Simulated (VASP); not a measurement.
# TiMo (Cmmm) in VASP: further runs, part 2 of 2

VASP 6.6.1.

## (4) Single point, r2SCAN

This run uses another cell than the first one, of 14.86 Å³/atom, 0.940 times its volume.

File POSCAR:

```
TiMo
1.0
    1.5575956867     -2.2851715560      0.0000000000
    1.5575956867      2.2851715560      0.0000000000
    0.0000000000      0.0000000000      4.1746363434
Ti Mo
1 1
Direct
    0.5000000000      0.5000000000      0.5000000000
    0.0000000000      0.0000000000      0.0000000000
```

File INCAR.step1:

```
ALGO     = Normal         # electronic algorithm
EDIFF    = 1E-4           # SCF threshold, eV
ENCUT    = 520            # plane-wave cutoff, eV
GGA      = PE             # functional
ISMEAR   = 0              # smearing method
LASPH    = T              # aspherical terms in the spheres
LCHARG   = F              # write CHGCAR
LREAL    = F              # projectors in reciprocal space
LWAVE    = T              # write WAVECAR
NBANDS   = 20             # bands
NELM     = 100            # most SCF steps
PREC     = Accurate       # precision mode
SIGMA    = 0.1            # smearing width, eV
```

File INCAR.step2:

```
ALGO     = Normal         # electronic algorithm
EDIFF    = 1E-7           # SCF threshold, eV
ENCUT    = 520            # plane-wave cutoff, eV
ISIF     = 2              # what is computed and relaxed
ISMEAR   = 0              # smearing method
ISTART   = 1            
LASPH    = T              # aspherical terms in the spheres
LCHARG   = F              # write CHGCAR
LMIXTAU  = T            
LREAL    = F              # projectors in reciprocal space
LWAVE    = F              # write WAVECAR
METAGGA  = R2SCAN         # meta-GGA
NBANDS   = 20             # bands
NELM     = 100            # most SCF steps
PREC     = Accurate       # precision mode
SIGMA    = 0.1            # smearing width, eV
```

File KPOINTS:

```
k-points
0
Gamma
  16 16 10
```

Potentials or basis: VASP PAW PBE potentials, release 64 (Ti_sv, Mo_sv).

Started as:

```bash
> cat potpaw_PBE.64/Ti_sv/POTCAR potpaw_PBE.64/Mo_sv/POTCAR > POTCAR
> cp INCAR.step1 INCAR
> mpirun -np 1 vasp_std > vasp.out
> cp INCAR.step2 INCAR
> mpirun -np 1 vasp_std > vasp.out
```

OUTCAR:

```text
EDIFF = 1E-7
   ENCUT = 520
   ISIF = 2
   ISMEAR = 0
   ISTART = 1
   LASPH = T
   LREAL = F
   METAGGA = R2SCAN
   NELM = 100
   PREC = Accurate

 ion  position               nearest neighbor table
   1  0.500  0.500  0.500-   2 2.60   2 2.60   2 2.60   2 2.60   2 3.09   2 3.09   2 3.09   2 3.09

   2  0.000  0.000  0.000-   1 2.60   1 2.60   1 2.60   1 2.60   1 3.09   1 3.09   1 3.09   1 3.09

  LATTYP: Found a base centered orthorhombic cell.
 ALAT       =     3.1151913734
 B/A-ratio  =     1.4671147176
 C/A-ratio  =     1.3400898510

  Lattice vectors:

 A1 = (   1.5575956867,  -2.2851715560,   0.0000000000)
 A2 = (   1.5575956867,   2.2851715560,   0.0000000000)
 A3 = (   0.0000000000,   0.0000000000,   4.1746363434)

Analysis of symmetry for initial positions (statically):
=====================================================================
 Subroutine PRICEL returns:
 Original cell was already a primitive cell.

 Routine SETGRP: Setting up the symmetry group for a
 base centered orthorhombic supercell.

 Subroutine GETGRP returns: Found  8 space group operations
 (whereof  8 operations were pure point group operations)
 out of a pool of  8 trial point group operations.

The static configuration has the point symmetry D_2h.

Analysis of symmetry for dynamics (positions and initial velocities):
=====================================================================
 Subroutine PRICEL returns:
 Original cell was already a primitive cell.

 Routine SETGRP: Setting up the symmetry group for a
 base centered orthorhombic supercell.

 Subroutine GETGRP returns: Found  8 space group operations
 (whereof  8 operations were pure point group operations)
 out of a pool of  8 trial point group operations.

The dynamic configuration has the point symmetry D_2h.

 Subroutine INISYM returns: Found  8 space group operations
 (whereof  8 operations are pure point group operations),
 and found     1 'primitive' translations

----------------------------------------------------------------------------------------

                                     Primitive cell

  volume of cell :      29.7182

  direct lattice vectors                    reciprocal lattice vectors
     1.557595687 -2.285171556  0.000000000     0.321007566 -0.218801953  0.000000000
     1.557595687  2.285171556  0.000000000     0.321007566  0.218801953  0.000000000
     0.000000000  0.000000000  4.174636343     0.000000000  0.000000000  0.239541823

  length of vectors
     2.765522259  2.765522259  4.174636343     0.388484430  0.388484430  0.239541823

  position of ions in fractional coordinates (direct lattice)
     0.500000000  0.500000000  0.500000000
     0.000000000  0.000000000  0.000000000

  ion indices of the primitive-cell ions
   primitive index   ion index
                 1           1
                 2           2

----------------------------------------------------------------------------------------

 KPOINTS: k-points

Automatic generation of k-mesh.
 Grid dimensions read from file:
 generate k-points for:   16   16   10

 Generating k-lattice:

  Cartesian coordinates                     Fractional coordinates (reciprocal lattice)
     0.020062973 -0.013675122  0.000000000     0.062500000  0.000000000  0.000000000
     0.020062973  0.013675122  0.000000000     0.000000000  0.062500000  0.000000000
     0.000000000  0.000000000  0.023954182     0.000000000  0.000000000  0.100000000

  Length of vectors
     0.024280277  0.024280277  0.023954182

  Shift w.r.t. Gamma in fractional coordinates (k-lattice)
     0.000000000  0.000000000  0.000000000

 Subroutine IBZKPT returns following result:
 ===========================================

 Found    438 irreducible k-points:

 Following reciprocal coordinates:
            Coordinates               Weight
  0.000000  0.000000  0.000000      1.000000
  0.062500  0.000000  0.000000      4.000000
  0.125000  0.000000  0.000000      4.000000
  0.187500  0.000000  0.000000      4.000000
  0.250000  0.000000  0.000000      4.000000
  0.312500  0.000000  0.000000      4.000000
[... 16 lines left out ...]
 -0.125000  0.062500  0.000000      4.000000
 -0.062500  0.062500  0.000000      2.000000
 [... further k-points ...]
   k-points           NKPTS =    438   k-points in BZ     NKDIM =    438   number of bands    NBANDS=     20
   number of dos      NEDOS =    301   number of ions     NIONS =      2
   total plane-waves  NPLWV =  18432
   dimension x,y,z NGX =    24 NGY =   24 NGZ =   32
   dimension x,y,z NGXF=    48 NGYF=   48 NGZF=   64
   ions per type =               1   1
   NGX,Y,Z   is equivalent  to a cutoff of  14.43, 14.43, 12.74 a.u.
   NGXF,Y,Z  is equivalent  to a cutoff of  28.85, 28.85, 25.49 a.u.
 SYSTEM =  unknown system
   PREC   = accura    normal or accurate (medium, high low for compatibility)
   ISTART =      1    job   : 0-new  1-cont  2-samecut
   ICHARG =      0    charge: 1-file 2-atom 10-const
   ISPIN  =      1    spin polarized calculation?
   LNONCOLLINEAR =      F non collinear calculations
   LSORBIT =      F    spin-orbit coupling
   LASPH  =      T    aspherical Exc in radial PAW
   ENCUT  =  520.0 eV  38.22 Ry    6.18 a.u.   5.14  5.14  7.76*2*pi/ulx,y,z
   NELM   =    100;   NELMIN=  2; NELMDL=  0     # of ELM steps
   EDIFF  = 0.1E-06   stopping-criterion for ELM
   LREAL  =      F    real-space projection
   EDIFFG = 0.1E-05   stopping-criterion for IOM
   NSW    =      0    number of steps for IOM
   IBRION =     -1    ionic relax: 0-MD 1-quasi-New 2-CG
   NFREE  =      0    steps in history (QN), initial steepest desc. (CG)
   ISIF   =      2    stress and relaxation
   ISYM   =      2    0-nonsym 1-usesym 2-fastsym
   POTIM  = 0.5000    time-step for ionic-motion
   TEBEG  =    0.0;   TEEND  =   0.0 temperature during run
   PSTRESS=    0.0 pullay stress
   NELECT =      26.0000    total number of electrons
   NUPDOWN=      -1.0000    fix difference up-down
   EMIN   =  10.00;   EMAX   =-10.00  energy-range for DOS
   EFERMI =   0.00;   METHOD = LEGACY
   ISMEAR =     0;   SIGMA  =   0.10  broadening in eV -4-tet -1-fermi 0-gaus
   EFERMI_NEDOS =   21; number of points for ismear=-14 and -15
   IALGO  =     38    algorithm
   IMIX   =      4    mixing-type and parameters
     AMIX     =   0.40;   BMIX     =  1.00
     AMIX_MAG =   1.60;   BMIX_MAG =  1.00
  volume/ion in A,a.u.               =      14.86       100.27
  Fermi-wavevector in a.u.,A,eV,Ry     =   1.565760  2.958858 33.356106  2.451605
  Thomas-Fermi vector in A             =   2.668188
   LORBIT       =      0    0 simple, 1 ext, 2 COOP (PROOUT), +10 PAW based schemes
   METAGGA = R2SCAN    functional components
   LHFCALC =     F    Hartree Fock is set to
   AEXX    =    0.0000 exact exchange contribution
   IVDW    =     0    specifies the selected vdW correction
   LEPSILON=     F    determine dielectric tensor
   LRPA    =     F    only Hartree local field effects (RPA)
 non-spin polarized calculation
 Gauss-broadening in eV      SIGMA  =   0.10
  energy-cutoff  :      520.00
  volume of cell :       29.72
 maximum number of plane-waves:       814
 NGX is ok and might be reduce to    24
   NGX = 11   NGY = 11   NGZ = 15

 number of electron      26.0000001 magnetization

 Free energy of the ion-electron system (eV)
  ---------------------------------------------------
  ext. energy  EPLUGINS =         0.00000000
  ---------------------------------------------------
  free energy    TOTEN  =       -39.09193781 eV

  energy without entropy =      -39.08204963  energy(sigma->0) =      -39.08699372

 E-fermi :  11.2881     XC(G=0): -14.0930

 val. band max:       11.2846694879   @ k =  -0.1250   0.1250   0.3000
 cond. band min:      11.2881728549   @ k =  -0.4375   0.1875   0.4000
 fundamental gap:      0.0035033670
 Fermi energy:        11.2880584997

 k-point     1 :       0.0000    0.0000    0.0000
  band No.  band energies     occupation
      1     -50.8772      2.00000
      2     -47.2644      2.00000
      3     -24.6135      2.00000
      4     -23.8657      2.00000
      5     -23.6203      2.00000
      6     -22.1867      2.00000
[... 12 lines left out ...]
     19      14.7386      0.00000
[... 513 lines left out ...]
      4     -23.8833      2.00000
      5     -23.6683      2.00000
      6     -22.1969      2.00000
[... 12 lines left out ...]
     19      15.8509      0.00000
     20      17.3416      0.00000

 [... further k-points ...]

------------------------ aborting loop because EDIFF is reached ----------------------------------------

  FORCE on cell =-STRESS in cart. coord.  units (eV):
  Direction    XX          YY          ZZ          XY          YZ          ZX
  --------------------------------------------------------------------------------------
  -------------------------------------------------------------------------------------
  Total        2.5602933      2.5364497      2.5664777      0.0000000      0.0000000      0.0000000
  in kB      138.0314698    136.7460028    138.3648833      0.0000000      0.0000000      0.0000000
  external PRESSURE =     137.7141187 kB  Pullay stress =       0.0000000 kB

 VOLUME and BASIS-vectors are now :
 -----------------------------------------------------------------------------
  energy-cutoff  :      520.00
  volume of cell :       29.72
      direct lattice vectors                 reciprocal lattice vectors
     1.557595687 -2.285171556  0.000000000     0.321007566 -0.218801953  0.000000000
     1.557595687  2.285171556  0.000000000     0.321007566  0.218801953  0.000000000
     0.000000000  0.000000000  4.174636343     0.000000000  0.000000000  0.239541823

 POSITION                                       TOTAL-FORCE (eV/Angst)
 -----------------------------------------------------------------------------------
      1.55760      0.00000      2.08732        -0.000000      0.000000      0.000000
      0.00000      0.00000      0.00000         0.000000      0.000000      0.000000
 -----------------------------------------------------------------------------------
    total drift:                                0.000000      0.000000     -0.000000

  FREE ENERGIE OF THE ION-ELECTRON SYSTEM (eV)
  ---------------------------------------------------
  free  energy   TOTEN  =       -39.0919378085 eV

  energy  without entropy=      -39.0820496260  energy(sigma->0) =      -39.08699372
```

Wall time 12 min (1 thread of Intel Xeon Platinum 8259CL at 2.50GHz (Skylake/Cascade Lake), shared host); peak memory 0.37 GiB.

What came out:

```yaml
Free_energy: -39.0919 eV
Pressure: 13.8 GPa
Band_gap_on_the_k_mesh: none (metal or under the smearing width)
```

Caveat: the PAW data sets were made with another functional, which shifts forces and pressure a little.
